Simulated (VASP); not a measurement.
# A VASP study of ZrSi2W (PBEsol + D3): structure first, properties next

Wanted: the relaxed cell of ZrSi2W and its properties. The steps: rough relaxation of the start cell, relaxing cell and atoms (PBEsol + D3), density, ELF and potential (PBEsol + D3), bands along the symmetry lines (PBEsol + D3), total and projected DOS (PBEsol + D3), band structure (PBEsol + D3 + SOC), volume scan with PBEsol + D3, fit for PBEsol + D3 and band structure (PBEsol + D3), changed input. The cell is invented: it takes the structure of a Materials Project entry for ZrWC2 (space group 166 there), with some of its atoms replaced by other elements, volume scaled by an estimate. It may not be a known or stable phase.

Program: VASP 6.6.1. Level of theory: PBEsol with D3; plane waves and PAW (W, Zr_sv, Si), in the first sound run; inputs show where later runs differ. Results are calculated unless marked as measured.

## 1. The structure

Before any relaxation, the start is as follows. Symmetry: R-3m, No. 166, trigonal system. Conventional cell: a = 3.413 Å, b = 3.413 Å, c = 16.798 Å, α = 90.00°, β = 90.00°, γ = 120.00°. Nearest to W lie 6 Si at 2.36 Å. Nearest to Zr lie 6 Si at 2.48 Å. Si has 3 W at 2.36 Å and 3 Zr at 2.48 Å nearest. It derives from ZrWC2. it takes the structure of a Materials Project entry for ZrWC2 (space group 166 there), with some of its atoms replaced by other elements, volume scaled by an estimate. Farther neighbours are not listed.

## 2. Rough relaxation of the start cell

The start is only an estimate, so a cheap relaxation brings it near a minimum before any careful run. PBEsol restores the gradient expansion of exchange and is tuned for the cells of solids. A dispersion term adds the long-range attraction that semilocal functionals lack. D3 makes the C6 coefficients depend on coordination; zero damping switches the term off at short range.

File INCAR:

```
SYSTEM = ZrSi2W
PREC = Normal
ENCUT = 400
EDIFF = 1E-05
NELM = 60
ISMEAR = -1
SIGMA = 0.05
LREAL = .FALSE.
ALGO = Fast
GGA = PS
IVDW = 11
NBANDS = 19
LORBIT = 11
LWAVE = .FALSE.
LCHARG = .FALSE.
KPAR = 2
IBRION = 2
NSW = 40
ISIF = 3
EDIFFG = -0.04
```

File POSCAR:

```
ZrSi2W
1.0
    1.7064670000      0.9852290000      5.5992830000
   -1.7064670000      0.9852290000      5.5992830000
    0.0000000000     -1.9704590000      5.5992830000
W Zr Si
1 1 2
Direct
    0.5000000000      0.5000000000      0.5000000000
    0.0000000000      0.0000000000      0.0000000000
    0.2435780000      0.2435780000      0.2435780000
    0.7564220000      0.7564220000      0.7564220000
```

File KPOINTS:

```
Automatic mesh
0
Gamma
6 6 6
0 0 0
```

The projector-augmented-wave data sets are W, Zr_sv and Si (PBE family, release 64).

On the command line:

```bash
mpirun -np 2 vasp_std
```

What it wrote:

```text
[banner, memory and clock lines left out]
running    2 mpi-ranks, on    1 nodes
 distrk:  each k-point on    1 cores,    2 groups
 distr:  one band on    1 cores,    1 groups

 POSCAR found type information on POSCAR W ZrSi
 POSCAR found :  3 types and       4 ions
|                                                                             |
|               ----> ADVICE to this user running VASP <----                  |
|                                                                             |
|     You enforced a specific xc type in the INCAR file but a different       |
|     [... a line on the potential file left out ...]
|     I HOPE YOU KNOW WHAT YOU ARE DOING!                                     |
|                                                                             |

 LDA part: xc-table for (Slater+PW92), standard interpolation
 POSCAR, INCAR and KPOINTS ok, starting setup
 FFT: planning ... GRIDC
 FFT: planning ... GRID_SOFT
 FFT: planning ... GRID
 WAVECAR not read
 entering main loop
       N       E                     dE             d eps       ncg     rms          rms(c)
DAV:   1     0.124408177687E+03    0.12441E+03   -0.11265E+04  1216   0.106E+03
DAV:   2    -0.275688724745E+02   -0.15198E+03   -0.14812E+03  1461   0.291E+02
DAV:   3    -0.355566251425E+02   -0.79878E+01   -0.78133E+01  2130   0.542E+01
DAV:   4    -0.356904520162E+02   -0.13383E+00   -0.13326E+00  1596   0.653E+00
DAV:   5    -0.356937678550E+02   -0.33158E-02   -0.33145E-02  1852   0.919E-01    0.386E+01
RMM:   6    -0.338188781139E+02    0.18749E+01   -0.40594E+00  1235   0.110E+01    0.145E+01
RMM:   7    -0.337440670363E+02    0.74811E-01   -0.25570E+00  1375   0.836E+00    0.793E+00
RMM:   8    -0.337354833554E+02    0.85837E-02   -0.47826E-01  1470   0.428E+00    0.280E+00
RMM:   9    -0.337075762728E+02    0.27907E-01   -0.23302E-01  1288   0.346E+00    0.303E+00
RMM:  10    -0.337062956508E+02    0.12806E-02   -0.42843E-02  1530   0.134E+00    0.115E+00
RMM:  11    -0.337046475036E+02    0.16481E-02   -0.38984E-02  1414   0.104E+00    0.418E-01
RMM:  12    -0.337036732627E+02    0.97424E-03   -0.81126E-03  1416   0.725E-01    0.156E-01
RMM:  13    -0.337040271701E+02   -0.35391E-03   -0.40118E-03  1725   0.275E-01    0.138E-01
RMM:  14    -0.337041604323E+02   -0.13326E-03   -0.10155E-03  1654   0.125E-01    0.182E-01
RMM:  15    -0.337041554797E+02    0.49525E-05   -0.26182E-04  1520   0.705E-02    0.104E-01
RMM:  16    -0.337041501299E+02    0.53498E-05   -0.99993E-05  1347   0.450E-02
   1 F= -.35075368E+02 E0= -.35068961E+02  d E =-.350754E+02
 curvature:   0.00 expect dE= 0.000E+00 dE for cont linesearch  0.000E+00
 trial: gam= 0.00000 g(F)=  0.276E-01 g(S)=  0.708E+01 ort = 0.000E+00 (trialstep = 0.100E+01)
 search vector abs. value=  0.710E+01
 bond charge predicted
       N       E                     dE             d eps       ncg     rms          rms(c)
DAV:   1    -0.680297196241E+02   -0.34326E+02   -0.83541E+02  1280   0.215E+02    0.118E+02
RMM:   2    -0.742641158265E+02   -0.62344E+01   -0.10537E+02  1319   0.703E+01    0.651E+01
RMM:   3    -0.384350443564E+02    0.35829E+02   -0.70025E+01  1458   0.330E+01    0.423E+01
RMM:   4    -0.345727412930E+02    0.38623E+01   -0.91587E+00  1465   0.144E+01    0.323E+01
RMM:   5    -0.326620692772E+02    0.19107E+01   -0.58433E+00  1459   0.960E+00    0.205E+01
RMM:   6    -0.327533245611E+02   -0.91255E-01   -0.17184E+00  1551   0.640E+00    0.122E+01
RMM:   7    -0.328050327936E+02   -0.51708E-01   -0.12586E+00  1552   0.474E+00    0.204E+00
RMM:   8    -0.328703477501E+02   -0.65315E-01   -0.14357E+00  1647   0.415E+00    0.239E+00
RMM:   9    -0.329527111984E+02   -0.82363E-01   -0.40071E-01  1765   0.205E+00    0.314E+00
RMM:  10    -0.329097076437E+02    0.43004E-01   -0.94008E-02  1769   0.105E+00    0.308E+00
RMM:  11    -0.327732883401E+02    0.13642E+00   -0.12730E-01  1570   0.136E+00    0.148E+00
RMM:  12    -0.327373859338E+02    0.35902E-01   -0.10089E-01  1575   0.107E+00    0.769E-01
RMM:  13    -0.327399538648E+02   -0.25679E-02   -0.13671E-02  1756   0.458E-01    0.760E-01
RMM:  14    -0.327363437447E+02    0.36101E-02   -0.71438E-03  1784   0.341E-01    0.550E-01
RMM:  15    -0.327324749221E+02    0.38688E-02   -0.11966E-02  1676   0.461E-01    0.132E-01
RMM:  16    -0.327325742616E+02   -0.99339E-04   -0.27362E-03  1793   0.222E-01    0.910E-02
RMM:  17    -0.327324399872E+02    0.13427E-03    0.56280E-04  1715   0.109E-01    0.547E-02
RMM:  18    -0.327323647851E+02    0.75202E-04    0.32693E-04  1579   0.735E-02    0.589E-02
RMM:  19    -0.327320436681E+02    0.32112E-03    0.14812E-03  1552   0.769E-02    0.257E-02
RMM:  20    -0.327319052904E+02    0.13838E-03    0.60489E-04  1371   0.532E-02    0.223E-02
RMM:  21    -0.327316198118E+02    0.28548E-03    0.20707E-03  1025   0.401E-02    0.133E-02
RMM:  22    -0.327314616782E+02    0.15813E-03    0.75878E-04  1094   0.382E-02    0.300E-03
RMM:  23    -0.327311217074E+02    0.33997E-03    0.25620E-03   921   0.324E-02    0.276E-03
RMM:  24    -0.327309475830E+02    0.17412E-03    0.84172E-04   800   0.281E-02    0.279E-03
RMM:  25    -0.327305510209E+02    0.39656E-03    0.30153E-03   701   0.263E-02    0.321E-03
RMM:  26    -0.327303661288E+02    0.18489E-03    0.82890E-04   649   0.252E-02    0.332E-03
RMM:  27    -0.327299258569E+02    0.44027E-03    0.33363E-03   588   0.244E-02    0.271E-03
RMM:  28    -0.327297437686E+02    0.18209E-03    0.68191E-04   567   0.246E-02    0.287E-03
RMM:  29    -0.327292829456E+02    0.46082E-03    0.34362E-03   547   0.243E-02    0.290E-03
RMM:  30    -0.327291236488E+02    0.15930E-03    0.34556E-04   544   0.244E-02    0.293E-03
[...]
RMM:  49    -0.327269369081E+02    0.11170E-03   -0.37748E-04   451   0.264E-02    0.413E-03
RMM:  50    -0.327270212346E+02   -0.84326E-04   -0.23882E-03   490   0.266E-02    0.422E-03
RMM:  51    -0.327269199370E+02    0.10130E-03   -0.48694E-04   467   0.264E-02    0.415E-03
RMM:  52    -0.327270002489E+02   -0.80312E-04   -0.23498E-03   524   0.266E-02    0.382E-03
RMM:  53    -0.327269071134E+02    0.93136E-04   -0.57387E-04   470   0.265E-02    0.385E-03
RMM:  54    -0.327269847529E+02   -0.77640E-04   -0.23238E-03   479   0.262E-02    0.393E-03
RMM:  55    -0.327268977845E+02    0.86968E-04   -0.63805E-04   427   0.259E-02    0.384E-03
RMM:  56    -0.327269720541E+02   -0.74270E-04   -0.22919E-03   462   0.263E-02    0.389E-03
RMM:  57    -0.327268909810E+02    0.81073E-04   -0.70122E-04   488   0.263E-02    0.389E-03
RMM:  58    -0.327269620823E+02   -0.71101E-04   -0.22594E-03   443   0.259E-02    0.388E-03
RMM:  59    -0.327268854843E+02    0.76598E-04   -0.74859E-04   464   0.264E-02    0.386E-03
RMM:  60    -0.327269542076E+02   -0.68723E-04   -0.22361E-03   441   0.260E-02
|                                                                             |
|           W    W    AA    RRRRR   N    N  II  N    N   GGGG   !!!           |
|           W    W   A  A   R    R  NN   N  II  NN   N  G    G  !!!           |
|           W    W  A    A  R    R  N N  N  II  N N  N  G       !!!           |
|           W WW W  AAAAAA  RRRRR   N  N N  II  N  N N  G  GGG   !            |
|           WW  WW  A    A  R   R   N   NN  II  N   NN  G    G                |
|           W    W  A    A  R    R  N    N  II  N    N   GGGG   !!!           |
|                                                                             |
|     The electronic self-consistency was not achieved in the given           |
|     number of steps (NELM). The forces and other quantities evaluated       |
|     might not be reliable so examine the results carefully. If you find     |
|     spurious results, we suggest increasing NELM, if you were close to      |
|     convergence or switching to a different ALGO or adjusting the           |
|     density mixing parameters otherwise.                                    |
|                                                                             |

   2 F= -.33658558E+02 E0= -.33650541E+02  d E =0.141681E+01
[...]
WARNING in EDDRMM: call to ZHEGV failed, returncode =   8  4     12
[... from here on, the cycles between the ionic steps are left out ...]
   3 F= -.36169559E+02 E0= -.36162762E+02  d E =-.109419E+01
   4 F= -.36180493E+02 E0= -.36173747E+02  d E =-.110513E+01
   5 F= -.36180791E+02 E0= -.36174056E+02  d E =-.110542E+01
[...]
WARNING in EDDRMM: call to ZHEGV failed, returncode =   8  4      7
   6 F= -.36191362E+02 E0= -.36184377E+02  d E =-.105714E-01
 trial-energy change:   -0.010571  1 .order   -0.010599   -0.015173   -0.006024
 step:   1.4383(harm=  1.4383)  dis= 0.02785  next Energy=   -36.193373 (dE=-0.126E-01)
 bond charge predicted
       N       E                     dE             d eps       ncg     rms          rms(c)
DAV:   1    -0.350561267564E+02   -0.48133E-02   -0.12142E-01  1338   0.230E+00    0.386E-01
RMM:   2    -0.350555557545E+02    0.57100E-03   -0.56595E-03  1291   0.513E-01    0.323E-01
RMM:   3    -0.350550788421E+02    0.47691E-03   -0.89485E-04  1358   0.238E-01    0.136E-01
RMM:   4    -0.350550358172E+02    0.43025E-04   -0.50537E-04  1469   0.149E-01    0.531E-02
RMM:   5    -0.350550513248E+02   -0.15508E-04   -0.16120E-04  1458   0.684E-02    0.181E-02
RMM:   6    -0.350550546678E+02   -0.33430E-05   -0.47332E-05  1113   0.324E-02
   7 F= -.36193443E+02 E0= -.36186357E+02  d E =-.126523E-01
 curvature:  -0.72 expect dE=-0.260E-03 dE for cont linesearch -0.369E-05
 trial: gam= 0.00368 g(F)=  0.160E-04 g(S)=  0.345E-03 ort = 0.300E-03 (trialstep = 0.981E+00)
 search vector abs. value=  0.363E-03
 reached required accuracy - stopping structural energy minimisation
```

Wall time 3.9 min (2 MPI ranks of AMD EPYC 7R43, shared host); peak memory 0.32 GiB; 7.8 min of CPU time.

The logs omit lines about the potential files and the build; timing stands in the text.

OUTCAR, selected parts (step 2):

```text
ion  position               nearest neighbor table
   1  0.500  0.500  0.500-   3 2.36   3 2.36   4 2.36   4 2.36   3 2.36   4 2.36   2 3.42   2 3.42
                             2 3.42   2 3.42   2 3.42   2 3.42
   2  0.000  0.000  0.000-   4 2.48   4 2.48   3 2.48   3 2.48   4 2.48   3 2.48   1 3.42   1 3.42
                             1 3.42   1 3.42   1 3.42   1 3.42
   3  0.244  0.244  0.244-   1 2.36   1 2.36   1 2.36   2 2.48   2 2.48   2 2.48
   4  0.756  0.756  0.756-   1 2.36   1 2.36   1 2.36   2 2.48   2 2.48   2 2.48

  LATTYP: Found a trigonal (rhomboedric) cell.
 ALAT       =     5.9358803828
 COS(alpha) =     0.8347065725

 Subroutine GETGRP returns: Found 12 space group operations
 (whereof 12 operations were pure point group operations)

The static configuration has the point symmetry D_3d.

 Found     32 irreducible k-points:

   k-points           NKPTS =     32   k-points in BZ     NKDIM =     32   number of bands    NBANDS=     19

   dimension x,y,z NGX =    30 NGY =   30 NGZ =   30
   dimension x,y,z NGXF=    60 NGYF=   60 NGZF=   60

   ENCUT  =  400.0 eV  29.40 Ry    5.42 a.u.   9.68  9.68  9.68*2*pi/ulx,y,z

   NELECT =      26.0000    total number of electrons

 k-points in reciprocal lattice and weights: Automatic mesh
   0.00000000  0.00000000  0.00000000       0.005
   0.16666667 -0.00000000  0.00000000       0.028
   0.33333333 -0.00000000  0.00000000       0.028
   0.50000000  0.00000000  0.00000000       0.014
   0.16666667  0.16666667  0.00000000       0.028
   0.33333333  0.16666667  0.00000000       0.056
   0.50000000  0.16666667 -0.00000000       0.056
  -0.33333333  0.16666667 -0.00000000       0.056
  -0.16666667  0.16666667  0.00000000       0.028
[...]
-0.33333333  0.50000000  0.33333333       0.028
   0.50000000  0.50000000  0.50000000       0.005

 Edisp (eV)   -1.14004

 average (electrostatic) potential at core
       1 -36.4995       2 -74.4147       3 -79.6008       4 -79.6008

 E-fermi :   9.0666

 k-point     1 :       0.0000    0.0000    0.0000
  band No.  band energies     occupation
    ...
     10       7.6105      2.00000
     11       7.6105      2.00000
     12       7.9019      2.00000
     13       8.8138      1.98733
     14       8.8138      1.98733
     15      11.0567      0.00000
     16      11.0567      0.00000
     17      11.5163      0.00000
     18      11.5163      0.00000
     19      11.7152      0.00000

 k-point     2 :       0.1667   -0.0000    0.0000
  band No.  band energies     occupation
    ...
     10       6.8267      2.00000
     11       7.3837      2.00000
     12       7.4882      2.00000
     13       8.1672      2.00000
     14       8.9942      1.61936
     15      10.5617      0.00000
     16      10.6981      0.00000
     17      11.3942      0.00000
     18      11.6914      0.00000
     19      12.4614      0.00000

 k-point     3 :       0.3333   -0.0000    0.0000
  band No.  band energies     occupation
    ...
      9       5.2232      2.00000
     10       6.1354      2.00000
     11       6.3836      2.00000
     12       7.1208      2.00000
     13       8.6081      1.99979
     14       9.3813      0.00369
     15       9.5617      0.00010
     16      11.1042      0.00000
     17      11.2555      0.00000
     18      12.3096      0.00000
    ...

 Edisp (eV)   -1.13839

  Total       0.07368     0.07368    -0.13312     0.00000     0.00000     0.00000
  in kB       1.76524     1.76524    -3.18930     0.00000     0.00000     0.00000
  external pressure =        0.11 kB  Pullay stress =        0.00 kB

  energy-cutoff  :      400.00
  volume of cell :       66.88
      direct lattice vectors                 reciprocal lattice vectors
     1.812742971  1.046587452  5.874978145     0.275825094  0.159247665  0.056737810
    -1.812742971  1.046587452  5.874978145    -0.275825094  0.159247665  0.056737810
    -0.000000000 -2.093176015  5.874978153     0.000000000 -0.318495329  0.056737780

 POSITION                                       TOTAL-FORCE (eV/Angst)
 -----------------------------------------------------------------------------------
     -0.00000     -0.00000      8.81247        -0.000000      0.000000     -0.000000
     -0.00000     -0.00000      0.00000        -0.000000      0.000000      0.000000
     -0.00000     -0.00000      4.27678        -0.000000     -0.000000      0.012889
     -0.00000     -0.00000     13.34816         0.000000      0.000000     -0.012889
 -----------------------------------------------------------------------------------
    total drift:                               -0.000000     -0.000000      0.000000

  FREE ENERGIE OF THE ION-ELECTRON SYSTEM (eV)
  ---------------------------------------------------
  free  energy   TOTEN  =       -36.1934431668 eV

  energy  without entropy=      -36.1792718203  energy(sigma->0) =      -36.18635749

 reached required accuracy - stopping structural energy minimisation

 total charge
# of ion       s       p       d       tot
------------------------------------------
    1        0.584   0.567   4.325   5.476
    2        2.153   5.980   1.784   9.918
    3        0.790   0.988   0.000   1.778
    4        0.790   0.988   0.000   1.778
--------------------------------------------------
tot          4.317   8.524   6.109  18.950

[... 3 further parts left out ...]
```

CONTCAR:

```
ZrSi2W
   1.00000000000000
     1.8127429709579335    1.0465874517285219    5.8749781447199902
    -1.8127429709579335    1.0465874517285219    5.8749781447199902
    -0.0000000000000000   -2.0931760151236252    5.8749781533291028
  W               Zr              Si
     1     1     2
Direct
     0.5000000000000000    0.5000000000000000    0.5000000000000000
     0.0000000000000000    0.0000000000000000    0.0000000000000000
     0.2426550129007303    0.2426550129007303    0.2426550129651249
     0.7573449870992696    0.7573449870992696    0.7573449870348752
```

The k-mesh is coarse for a metal. This relaxation is a rough one on cheap settings, only to bring the start near its minimum. The PAW data sets were made with PBE, which is usual practice but a small mismatch for other functionals. After so large a change of volume the plane waves of the start cell no longer fit, so the final stress carries a basis-set error. Dispersion corrections of this kind ignore metallic screening and tend to overbind metals. The data set W keeps the semicore shell frozen, which is cheaper and a little less accurate. The run keeps the 12 symmetry operations of its start, so it cannot find a distortion of lower symmetry.

Relaxation path:

```csv
step,energy less that of the first step (eV),largest force (eV/Å),pressure (GPa),volume (Å³)
1,0.0000,0.5345,39.64,56.48
2,1.4168,0.9740,-27.02,90.13
3,-1.0942,0.4737,-2.93,67.87
4,-1.1051,0.4148,-0.42,66.86
5,-1.1054,0.4017,0.14,66.64
6,-1.1160,0.1480,0.06,66.78
7,-1.1181,0.0129,0.01,66.88
```

```csv
"conventional cell, symmetrised",before,after,change
a (Å),3.413,3.625,+6.2 %
b (Å),3.413,3.625,+6.2 %
c (Å),16.798,17.625,+4.9 %
volume (Å³/atom),14.12,16.72,+18.4 %
```

The atoms that moved most (Å, as changes of fractional coordinates times the final cell):

```csv
atom,dx,dy,dz,length
Si3,0.000,0.000,-0.016,0.016
Si4,0.000,0.000,0.016,0.016
```

Final coordinates:

```
W Zr Si
1.0
     1.81274    1.04659    5.87498
    -1.81274    1.04659    5.87498
     0.00000   -2.09318    5.87498
W Zr Si
1 1 2
Direct
  0.50000 0.50000 0.50000
  0.00000 0.00000 0.00000
  0.24266 0.24266 0.24266
  0.75734 0.75734 0.75734
```

Numbers from this step:

- electrons: 26
- bands: 19
- irreducible k-points: 32
- symmetry operations: 12
- free energy (TOTEN): -36.19 eV
- energy at zero smearing: -36.19 eV
- Fermi energy: 9.067 eV
- pressure: 0.01137 GPa
- metallic: yes
- SCF cycles over all ionic steps: 119

It ends with a largest force of 0.013 eV/Å and a pressure of 0.01 GPa.

[end of part 1 of 6]

[Lines on the potential files, build, host, timing and source positions are cut from VASP's logs without a mark.]

[Logs are printed without paths, hosts, clocks, repeated set-up lines and the standing remarks that a program may print on its own settings, such as how far it seeks lower states.]

[Hosts, paths, dates, database ids (printed as entryN), source tags and the programs' standing remarks are cut or masked in the printed files.]

[A measured line is paired with the nearest computed mode of its activity, which favours agreement.]

[In band tables of VASP the shares of atoms and orbitals are scaled to a sum of 1 inside the atoms' spheres.]
